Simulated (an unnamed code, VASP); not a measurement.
# NiTe in two plane-wave programs

Aim: how closely do two programs agree when they are given the same cell, functional and k mesh? The cell is taken from a series of runs on this material, whose earlier steps may have relaxed, scaled, displaced or heated it; both programs get it as it stands.

Method: plane waves, with VASP 6.6.1 beside it; PBE, in the unnamed code.

## Step 1: The structure

It takes space group P6_3/mmc (No. 194, hexagonal). The conventional cell has a = 3.980 Å, b = 3.980 Å, c = 5.380 Å, α = 90.00°, β = 90.00°, γ = 120.00°. Nearest to Ni lie 6 Te at 2.66 Å and 2 Ni at 2.69 Å. Nearest to Te lie 6 Ni at 2.66 Å. Farther neighbours and most contacts between anions are not listed.

Coordinates:

```cif
data_structure
_symmetry_space_group_name_H-M 'P 1'
_symmetry_Int_Tables_number 1
_cell_length_a 3.9800
_cell_length_b 3.9800
_cell_length_c 5.3800
_cell_angle_alpha 90.000
_cell_angle_beta 90.000
_cell_angle_gamma 120.000
_cell_volume 73.80
loop_
_atom_site_label
_atom_site_type_symbol
_atom_site_fract_x
_atom_site_fract_y
_atom_site_fract_z
_atom_site_occupancy
Ni1 Ni 0.00000 0.00000 0.00000 1
Ni2 Ni 0.00000 0.00000 0.50000 1
Te3 Te 0.33333 0.66667 0.25000 1
Te4 Te 0.66667 0.33333 0.75000 1
```

## Step 2: VASP: relaxation of cell and atoms, PBE

The relaxed volume is the usual yardstick between codes: in a stiff, nearly cubic crystal its relative difference is about their pressure difference at one cell divided by the bulk modulus.

Lines of VASP's logs that name or quote its potential files are left out.

Contents of INCAR:

```
SYSTEM = NiTe
PREC = Accurate
ENCUT = 600
EDIFF = 1E-07
NELM = 120
ISMEAR = 0
SIGMA = 0.1
LREAL = .FALSE.
ALGO = Normal
GGA = PE
NBANDS = 22
LASPH = .TRUE.
LORBIT = 11
LWAVE = .FALSE.
LCHARG = .FALSE.
ISIF = 3
IBRION = 2
NSW = 80
EDIFFG = -0.005
GGA_COMPAT = .FALSE.
NELMIN = 4
KPAR = 2
```

Contents of POSCAR:

```
NiTe
1.0
    3.9800000000      0.0000000000      0.0000000000
   -1.9900000000      3.4467810000      0.0000000000
    0.0000000000      0.0000000000      5.3800000000
Ni Te
2 2
Direct
    0.0000000000      0.0000000000      0.0000000000
    0.0000000000      0.0000000000      0.5000000000
    0.3333333333      0.6666666667      0.2500000000
    0.6666666667      0.3333333333      0.7500000000
```

Contents of KPOINTS:

```
Automatic mesh
0
Gamma
12 12 8
0 0 0
```

Potentials, in the order of the species: Ni and Te (PBE family, release 64).

Run with:

```bash
mpirun -np 2 vasp_std
```

Numbers of over 12 decimals in the logs are rounded to 6 here.

Log:

```text
[banner, memory and clock lines left out]
running    2 mpi-ranks, on    1 nodes
 distrk:  each k-point on    1 cores,    2 groups
 distr:  one band on    1 cores,    1 groups

 POSCAR found type information on POSCAR NiTe
 POSCAR found :  2 types and       4 ions
 LDA part: xc-table for (Slater+PW92), standard interpolation
 POSCAR, INCAR and KPOINTS ok, starting setup
 FFT: planning ... GRIDC
 FFT: planning ... GRID_SOFT
 FFT: planning ... GRID
 WAVECAR not read
 entering main loop
       N       E                     dE             d eps       ncg     rms          rms(c)
DAV:   1     0.204028947302E+03    0.20403E+03   -0.14899E+04  4180   0.169E+03
DAV:   2    -0.501421037161E+01   -0.20904E+03   -0.19917E+03  4228   0.327E+02
DAV:   3    -0.185044641448E+02   -0.13490E+02   -0.12843E+02  5120   0.970E+01
DAV:   4    -0.189116840904E+02   -0.40722E+00   -0.40613E+00  4940   0.155E+01
DAV:   5    -0.189254001970E+02   -0.13716E-01   -0.13714E-01  5676   0.299E+00    0.159E+01
DAV:   6    -0.204968233863E+02   -0.15714E+01   -0.17433E+01  4492   0.751E+01    0.161E+01
DAV:   7    -0.179844941674E+02    0.25123E+01   -0.74668E+00  4792   0.603E+01    0.541E+00
DAV:   8    -0.180117929642E+02   -0.27299E-01   -0.72472E-01  4510   0.486E+00    0.249E+00
DAV:   9    -0.179835915332E+02    0.28201E-01   -0.80692E-02  4984   0.506E+00    0.129E+00
DAV:  10    -0.179839553431E+02   -0.36381E-03   -0.36743E-03  4648   0.511E-01    0.114E+00
DAV:  11    -0.179821878688E+02    0.17675E-02   -0.15635E-03  6220   0.415E-01    0.423E-01
DAV:  12    -0.179817922541E+02    0.39561E-03   -0.13647E-03  6508   0.473E-01    0.100E-01
DAV:  13    -0.179817995618E+02   -0.73077E-05   -0.11259E-04  4678   0.782E-02    0.116E-01
DAV:  14    -0.179818006036E+02   -0.10418E-05   -0.31810E-06  6590   0.222E-02    0.743E-02
DAV:  15    -0.179818204925E+02   -0.19889E-04   -0.48618E-05  5670   0.102E-01    0.195E-01
DAV:  16    -0.179818080442E+02    0.12448E-04   -0.75678E-06  5686   0.487E-02    0.989E-02
DAV:  17    -0.179818023200E+02    0.57242E-05   -0.43558E-06  6352   0.303E-02    0.332E-02
DAV:  18    -0.179818007548E+02    0.15652E-05   -0.94976E-07  6286   0.110E-02    0.831E-03
DAV:  19    -0.179818002940E+02    0.46083E-06   -0.36575E-08  2336   0.314E-03    0.384E-03
DAV:  20    -0.179818004671E+02   -0.17316E-06   -0.31172E-08  2276   0.311E-03    0.121E-03
DAV:  21    -0.179818005276E+02   -0.60476E-07   -0.60725E-09  2270   0.553E-04
   1 F= -.17981801E+02 E0= -.17974408E+02  d E =-.179818E+02
[...]
2 F= -.17990369E+02 E0= -.17982858E+02  d E =-.856885E-02
[...]
3 F= -.17990372E+02 E0= -.17982862E+02  d E =-.857148E-02
[...]
4 F= -.17994309E+02 E0= -.17986885E+02  d E =-.393699E-02
[...]
5 F= -.17994448E+02 E0= -.17987034E+02  d E =-.407571E-02
 curvature:  -0.84 expect dE=-0.155E-04 dE for cont linesearch -0.203E-05
 ZBRENT: extrapolating
 opt :   1.2171  next Energy=   -17.994450 (dE=-0.408E-02)
 bond charge predicted
       N       E                     dE             d eps       ncg     rms          rms(c)
DAV:   1    -0.179944757946E+02   -0.28004E-04   -0.57089E-04  4760   0.239E-01    0.437E-02
DAV:   2    -0.179944908381E+02   -0.15044E-04   -0.24985E-04  4726   0.294E-01    0.512E-02
DAV:   3    -0.179944534984E+02    0.37340E-04   -0.11250E-04  4752   0.211E-01    0.146E-02
DAV:   4    -0.179944509572E+02    0.25412E-05   -0.84104E-06  4832   0.294E-02    0.467E-03
DAV:   5    -0.179944508737E+02    0.83554E-07   -0.80552E-07  4684   0.127E-02
   6 F= -.17994451E+02 E0= -.17987038E+02  d E =-.407886E-02
 curvature:  -0.88 expect dE=-0.900E-05 dE for cont linesearch -0.972E-08
 trial: gam=-0.02067 g(F)=  0.440E-46 g(S)=  0.102E-04 ort = 0.101E-04 (trialstep = 0.104E+01)
 search vector abs. value=  0.137E-04
 reached required accuracy - stopping structural energy minimisation
```

From OUTCAR (step 2):

```text
ion  position               nearest neighbor table
   1  0.000  0.000  0.000-   3 2.66   4 2.66   4 2.66   3 2.66   4 2.66   3 2.66   2 2.69   2 2.69

  LATTYP: Found a hexagonal cell.
 ALAT       =     3.9800000000
 C/A-ratio  =     1.3517587940

 Subroutine GETGRP returns: Found 24 space group operations
 (whereof 12 operations were pure point group operations)

The static configuration has the point symmetry D_3d.
 The point group associated with its full space group is D_6h.

 Found     95 irreducible k-points:

   k-points           NKPTS =     95   k-points in BZ     NKDIM =     95   number of bands    NBANDS=     22

   dimension x,y,z NGX =    32 NGY =   32 NGZ =   48
   dimension x,y,z NGXF=    64 NGYF=   64 NGZF=   96

   ENCUT  =  600.0 eV  44.10 Ry    6.64 a.u.   7.95  7.95 10.75*2*pi/ulx,y,z

   NELECT =      32.0000    total number of electrons

 k-points in reciprocal lattice and weights: Automatic mesh
   0.00000000  0.00000000  0.00000000       0.001
   0.08333333 -0.00000000  0.00000000       0.005
   0.16666667  0.00000000  0.00000000       0.005
   0.25000000  0.00000000  0.00000000       0.005
   0.33333333  0.00000000  0.00000000       0.005
   0.41666667 -0.00000000  0.00000000       0.005
   0.50000000  0.00000000  0.00000000       0.003
   0.08333333  0.08333333  0.00000000       0.005
   0.16666667  0.08333333  0.00000000       0.010
[...]
0.33333333  0.25000000  0.50000000       0.010
   0.33333333  0.33333333  0.50000000       0.002

 average (electrostatic) potential at core
       1 -81.9310       2 -81.9310       3 -85.9285       4 -85.9285

 E-fermi :   9.3886

 k-point     1 :       0.0000    0.0000    0.0000
  band No.  band energies     occupation
    ...
     11       8.1999      2.00000
     12       8.1999      2.00000
     13       8.3212      2.00000
     14       8.3212      2.00000
     15       9.2417      1.96229
     16      10.6264      0.00000
     17      10.6264      0.00000
     18      10.7050      0.00000
     19      11.4579      0.00000
     20      12.6786      0.00000
    ...

 k-point     2 :       0.0833   -0.0000    0.0000
  band No.  band energies     occupation
    ...
     11       8.0010      2.00000
     12       8.1928      2.00000
     13       8.2001      2.00000
     14       8.2605      2.00000
     15       9.2154      1.98572
     16      10.2276      0.00000
     17      10.7042      0.00000
     18      10.7080      0.00000
     19      12.1059      0.00000
     20      13.1603      0.00000
    ...

 k-point     3 :       0.1667    0.0000    0.0000
  band No.  band energies     occupation
    ...
     11       7.6809      2.00000
     12       8.0989      2.00000
     13       8.1767      2.00000
     14       8.2008      2.00000
     15       9.1248      1.99981
     16       9.6952      0.00001
     17      10.6363      0.00000
     18      10.8944      0.00000
     19      12.7939      0.00000
     20      13.6945      0.00000
    ...

  Total       -0.0196565     -0.0196565     -0.0085386      0.0000000      0.0000000     -0.0000000
  in kB       -0.4234485     -0.4234485     -0.1839419      0.0000000      0.0000000     -0.0000000
  external PRESSURE =      -0.3436130 kB  Pullay stress =       0.0000000 kB

  energy-cutoff  :      600.00
  volume of cell :       74.37
      direct lattice vectors                 reciprocal lattice vectors
     4.028478063  0.000000000  0.000000000     0.248232703  0.143317223  0.000000000
    -2.014239031  3.488764230  0.000000000     0.000000000  0.286634445  0.000000000
    -0.000000000 -0.000000000  5.291808689     0.000000000 -0.000000000  0.188971306

 POSITION                                       TOTAL-FORCE (eV/Angst)
 -----------------------------------------------------------------------------------
      4.02848      0.00000      0.00000         0.000000      0.000000      0.000000
      2.01424      3.48876      2.64590         0.000000      0.000000      0.000000
     -0.00000      2.32584      1.32295         0.000000     -0.000000     -0.000000
      2.01424      1.16292      3.96886        -0.000000      0.000000      0.000000
 -----------------------------------------------------------------------------------
    total drift:                                0.000000     -0.000000     -0.000000

  FREE ENERGIE OF THE ION-ELECTRON SYSTEM (eV)
  ---------------------------------------------------
  free  energy   TOTEN  =       -17.9944508737 eV

  energy  without entropy=      -17.9796256320  energy(sigma->0) =      -17.98703825

 reached required accuracy - stopping structural energy minimisation

 total charge
# of ion       s       p       d       tot
------------------------------------------
    1        0.393   0.403   8.458   9.254
    2        0.393   0.403   8.458   9.254
    3        1.388   1.864   0.088   3.340
    4        1.388   1.864   0.088   3.340
--------------------------------------------------
tot          3.563   4.534  17.091  25.188

[... 3 further parts left out ...]
```

The run keeps the 24 symmetry operations of its start, so it cannot find a distortion of lower symmetry.

## Step 3: unnamed code: relaxation of cell and atoms, PBE

The unnamed code runs on its default PAW (the set named soft_2) files.

The same cell, functional, mesh and smearing now go to the unnamed code, which takes its cutoff from its data sets.

Contents of input.yaml:

```yaml
crystal:
  lattice:
    - [3.98, 0.0, 0.0]
    - [-1.99, 3.4467811071, 0.0]
    - [0.0, 0.0, 5.38]
  atoms:
    - { symbol: Ni, position: [0.0, 0.0, 0.0] }
    - { symbol: Ni, position: [0.0, 0.0, 0.5] }
    - { symbol: Te, position: [0.3333333333, 0.6666666667, 0.25] }
    - { symbol: Te, position: [0.6666666667, 0.3333333333, 0.75] }
kpoints:
  mp_grid: { grid: [12, 12, 8] }
hamiltonian:
  xc: pbe
scf:
  occupations: { method: gaussian, width: 0.1 }
output:
  forces: true
  stress: true
  eigenvalues: true
relax:
  adjacent_minimum: "off"
  f_tol: 0.005
  max_steps: 60
  cell: { stress_tol: 0.03 }
```

Run with:

```bash
dft run input.yaml --threads 4 --pin off --max-ram 8192MiB --backend cpu --events-out ev --progress --plain --runs-dir out
```

Log:

```text
Engine: dft, aarch64-unknown-linux-gnu
Pseudopotentials: kind: paw
Pseudopotential: Ni, paw, valence charge 18, recommended cutoff 420 eV (normal), Ni.paw
Pseudopotential: Te, paw, valence charge 16, recommended cutoff 420 eV (normal), Te.paw
Functional definition: PBE
  parameter kappa = 0.804
  parameter beta = 0.066725
  exchange = pbe_x(kappa = kappa, mu = beta*pi^2/3)
  correlation = pbe_c(beta = beta)
Crystal: 4 atoms, lattice volume = 73.804 Å³
Basis set: ecut = 420 eV, 1445 PW (Γ), exchange–correlation on 54×54×72 points (8 copies of the dense FFT grid, shifted against one another)
Bands: 41, of which v1, the nominal top of the filled ones, is band 34 counted from 1 (33 counted from 0)
Symmetry: 24 space group operations
Space group: P63/mmc (ITA 194), of the structure as read, at distance tolerance 4.2e-5 Å
k-points: 95 of 1152
Non-local potential: Ni, projectors of the file, l = 0: 3, l = 1: 2, l = 2: 3, l = 3: 1
Non-local potential: Te, projectors of the file, l = 0: 2, l = 1: 2, l = 2: 2, l = 3: 2
PAW form: soft (Blöchl's): semilocal exchange-correlation on the pseudo side does not see the compensation charge
PAW one-centre angular grid: Ni, 590 points (default); XC on 64 Gauss nodes
PAW one-centre angular grid: Te, 590 points (default); XC on 64 Gauss nodes
Initial density: superposition of atomic densities (neutral atoms: chi_scale 0, normalization atom), corrected by the library's trained network
Initial wavefunctions: pseudopotential atomic-orbital guess
Functional: x = pbe(κ = 0.804, μ = 0.219515), c = pbe(β = 0.066725)
SCF iter   1: F=—  HF=-25640.047791 eV  |F-HF|=—  |Δ(HF+E_count)|=         —  Δρ=2.01e-3  dr2=1.30e-3  ethr=1.77e-3  ⟨swp⟩=6.5  Hψ=15213  notcnv=0  defer=20
preconditioner: auto → LDOS  [metal: Δε(μ)=0.003 eV  Ē_g=7.959 eV  σ=0.100 eV  W_gap=0.02  n_scr=22 (ndim 8)  ℏωp=24.5 eV  f_vac=0.013  D(μ)=2.97/eV (n_scr^D=22)  β→1.0]
SCF iter   2: F=—  HF=-25640.047675 eV  |F-HF|=—  |Δ(HF+E_count)|=   1.16e-4  Δρ=6.32e-4  dr2=1.58e-4  ethr=1.90e-6  ⟨swp⟩=2.3  Hψ=7926  notcnv=0  defer=27
SCF iter   3: F=—  HF=-25640.047655 eV  |F-HF|=—  |Δ(HF+E_count)|=   1.98e-5  Δρ=1.71e-4  dr2=2.61e-5  ethr=2.33e-7  ⟨swp⟩=2.1  Hψ=5191  notcnv=0  defer=27
SCF iter   4: F=—  HF=-25640.047591 eV  |F-HF|=—  |Δ(HF+E_count)|=   6.40e-5  Δρ=1.98e-4  dr2=2.01e-5  ethr=3.83e-8  ⟨swp⟩=2.1  Hψ=5350  notcnv=0  defer=27
SCF iter   5: F=—  HF=-25640.047591 eV  |F-HF|=—  |Δ(HF+E_count)|=   4.91e-7  Δρ=1.82e-4  dr2=1.41e-5  ethr=2.96e-8  ⟨swp⟩=2.0  Hψ=4936  notcnv=0  defer=27
SCF iter   6: F=—  HF=-25640.047589 eV  |F-HF|=—  |Δ(HF+E_count)|=   1.77e-6  Δρ=6.12e-5  dr2=1.57e-6  ethr=2.08e-8  ⟨swp⟩=2.0  Hψ=4013  notcnv=0  defer=27
SCF iter   7: F=-25640.047589 eV  HF=-25640.047589 eV  |F-HF|=4.93e-8  |Δ(HF+E_count)|=   1.50e-7  Δρ=1.04e-5  dr2=4.88e-8  ethr=1.47e-10  ⟨swp⟩=8.1  Hψ=18878  notcnv=0
SCF 1 converged in 7 iterations: F = -25640.047589 eV  dr2 = 4.88e-8
  greatest PAW one-centre occupation: 1.001 electrons in one spin orbital (limit 2), on the Ni atom at site 1 (counted from 0), in its partial waves of l = 1
relax step   1: F+E_penalty+E_count = -25640.04758886 eV  Δ(F+E_penalty+E_count) = +0.000e0 eV  max|allowed force component| = 6.650e-18 eV/Å  Δτ_max = 0.0000 Å  P = +1.035 GPa  Ω = 73.804 Å³  (7 SCF iters, dr2 threshold 1.00e-7 eV, accepted)
[...]
relax step   3: F+E_penalty+E_count = -25640.06115596 eV  Δ(F+E_penalty+E_count) = -1.216e-3 eV  max|allowed force component| = 9.252e-18 eV/Å  Δτ_max = 0.0000 Å  P = +0.036 GPa  Ω = 74.377 Å³  energy of the carried Pulay correction = -1.681e-4 eV  (6 SCF iters, dr2 threshold 4.00e-7 eV, accepted)
[...]
relax step   4: F+E_penalty+E_count = -25640.06116173 eV  Δ(F+E_penalty+E_count) = -5.772e-6 eV  max|allowed force component| = 1.836e-17 eV/Å  Δτ_max = 0.0000 Å  P = -0.000 GPa  Ω = 74.408 Å³  energy of the carried Pulay correction = -1.766e-4 eV  (5 SCF iters, dr2 threshold 1.91e-8 eV, accepted)
[...]
relax step   5: F+E_penalty+E_count = -25640.06129780 eV  Δ(F+E_penalty+E_count) = -1.361e-4 eV  max|allowed force component| = 1.590e-17 eV/Å  Δτ_max = 0.0000 Å  P = -0.002 GPa  Ω = 74.408 Å³  stress off target by 3.46e-3 GPa  SCF on the basis re-selected at this cell (its energy is not comparable with the rows above)  (7 SCF iters)
basis re-selected at this cell: Δ(F+E_penalty+E_count) = -1.361e-4 eV, ΔP = -0.001 GPa vs the last step (what re-selecting the basis moved, of the pressure what is left beyond the Pulay correction that the steps carried, after the strain that the cell walked since its last selection, with what the two solves' SCF thresholds leave and, on support functions, any second-order correction that the steps lacked; it is no m [...]
SCF converged after 7 iterations
Free energy (F): -25640.061298 eV
Harris-Foulkes:  -25640.061298 eV  (|F-HF|=3.64e-12)
Internal energy: -25640.046400 eV  (E = F + TS)
E sigma→0 (E₀):  -25640.053849 eV
Entropy (-TS):   -0.014898 eV (-3.725 meV/atom)
Fermi energy:    14.515291 eV
--- Per-component energies (eV) ---
  E_band       = -1062.473455
  E_kinetic    = 932.096681
  E_local      = -10425.523410  (includes V_loc(G=0)·N_el)
  E_nonlocal   = 665.312377
  E_hartree    = 5014.360855
  E_xc         = -418.100705
  E_vxc        = -427.065429  (∫ρ·V_xc dr)
  E_paw        = -12598.221996  (= ΣΔE_a)
  E_vpaw       = -1836.015972  (= ΣTr[D̂ρ^β])
  E_aug_tail   = 0.000729  (compensation charges beyond the density's cutoff)
  E_ewald      = -8809.970930
  E_smearing   = -0.014898  (= −TS)
  E_closure    = 0.000000  (closes the sum)
  Σ components = -25640.061298   (vs F -25640.061298, Δ=0.00e0)
--- Forces (eV/Å), atoms counted from 1 ---
  atom   1  Ni     0.00000000    -0.00000000     0.00000000
  atom   2  Ni     0.00000000     0.00000000    -0.00000000
  atom   3  Te     0.00000000     0.00000000    -0.00000000
  atom   4  Te    -0.00000000    -0.00000000     0.00000000
  max |Σ_I F_I| component: 1.16e-18 eV/Å
--- Stress (GPa, compression-positive) ---
       -0.003458       0.000000      -0.000000
        0.000000      -0.003458      -0.000000
       -0.000000      -0.000000       0.001393
  P = ⅓ Tr σ = -0.0018 GPa (-0.018 kbar)
--- Band table (eV; the first three rows and the last of 95) ---
  k-point 0: bands = [... 30 lower, 13.4238, 13.4238, 14.3815, 15.7590, 15.7590, 15.8183, 16.5703, 17.7670, ... 3 higher]
  k-point 1: bands = [... 30 lower, 13.8245, 13.8245, 14.2377, 15.3283, 15.7361, 15.7361, 16.7598, 18.0529, ... 3 higher]
  k-point 2: bands = [... 30 lower, 13.8988, 14.3373, 14.3373, 14.3601, 15.6575, 15.6575, 17.2448, 18.4707, ... 3 higher]
  k-point 94: bands = [... 30 lower, 13.1291, 13.1291, 13.2486, 13.2486, 16.6202, 16.6202, 20.1243, 20.1243, ... 3 higher]
--- Relaxed structure (4 steps of the walk, 4 accepted, 1 SCFs on fresh bases) ---
  F+E_penalty+E_count = -25640.06129780 eV   max|allowed force component| = 1.590e-17 eV/Å   (the final SCF, on the basis selected at the relaxed cell)
  cell:  # Å, volume = 74.4081 Å³
    - [4.029898, 0.0, 0.0]
    - [-2.014949, 3.489994, 0.0]
    - [0.0, 0.0, 5.290560]
  atoms:
    - { symbol: Ni, position: [0, 0, 0] }
    - { symbol: Ni, position: [0, 0, 0.500000] }
    - { symbol: Te, position: [0.333333, 0.666667, 0.250000] }
    - { symbol: Te, position: [0.666667, 0.333333, 0.750000] }
```

Run time: 18 s. Hardware: 4 threads of Arm Neoverse V2, shared host; peak memory 0.56 GiB.

## Step 4: Side by side

Known differences besides the potentials themselves: the data sets hold 68 valence electrons in the unnamed code (on its default PAW (the set named soft_2) files) and 32 in VASP; the cutoff is 420 eV in the unnamed code and 600 eV in VASP; the unnamed code adds a Pulay correction to the stress that steers its cell, VASP none. Total energies have different zeros and are not compared.

Both answers:

```csv
quantity,unnamed code,VASP,difference
volume (Å³),74.41,74.37,+0.05 %
"edge a after relaxation, in the typed setting (Å)",4.030,4.029,+0.03 %
"edge c after relaxation, in the typed setting (Å)",5.291,5.292,-0.02 %
```

## Step 5: Results

* difference in volume (relaxation of cell and atoms, PBE): 0.047 %

In words: The difference in volume is 0.047 % (relaxation of cell and atoms, PBE), within the 1.2 % picked in this series as the mark of a large difference, as far as the stopping tolerances let one tell. The data sets hold unlike numbers of valence electrons (68 in the unnamed code and 32 in VASP), so part of the differences may come from the potentials. 1 further pair of this series is not shown here. How closely two codes agree says nothing of how well the functional describes the real material.

[Lines on the potential files, build, host, timing and source positions are cut from VASP's logs without a mark.]

[Logs are printed without paths, hosts, clocks, repeated set-up lines and the standing remarks that a program may print on its own settings, such as how far it seeks lower states.]

[Hosts, paths, dates, database ids (printed as entryN), source tags and the programs' standing remarks are cut or masked in the printed files.]

[VASP runs that did not converge can be left out without a line of their own.]
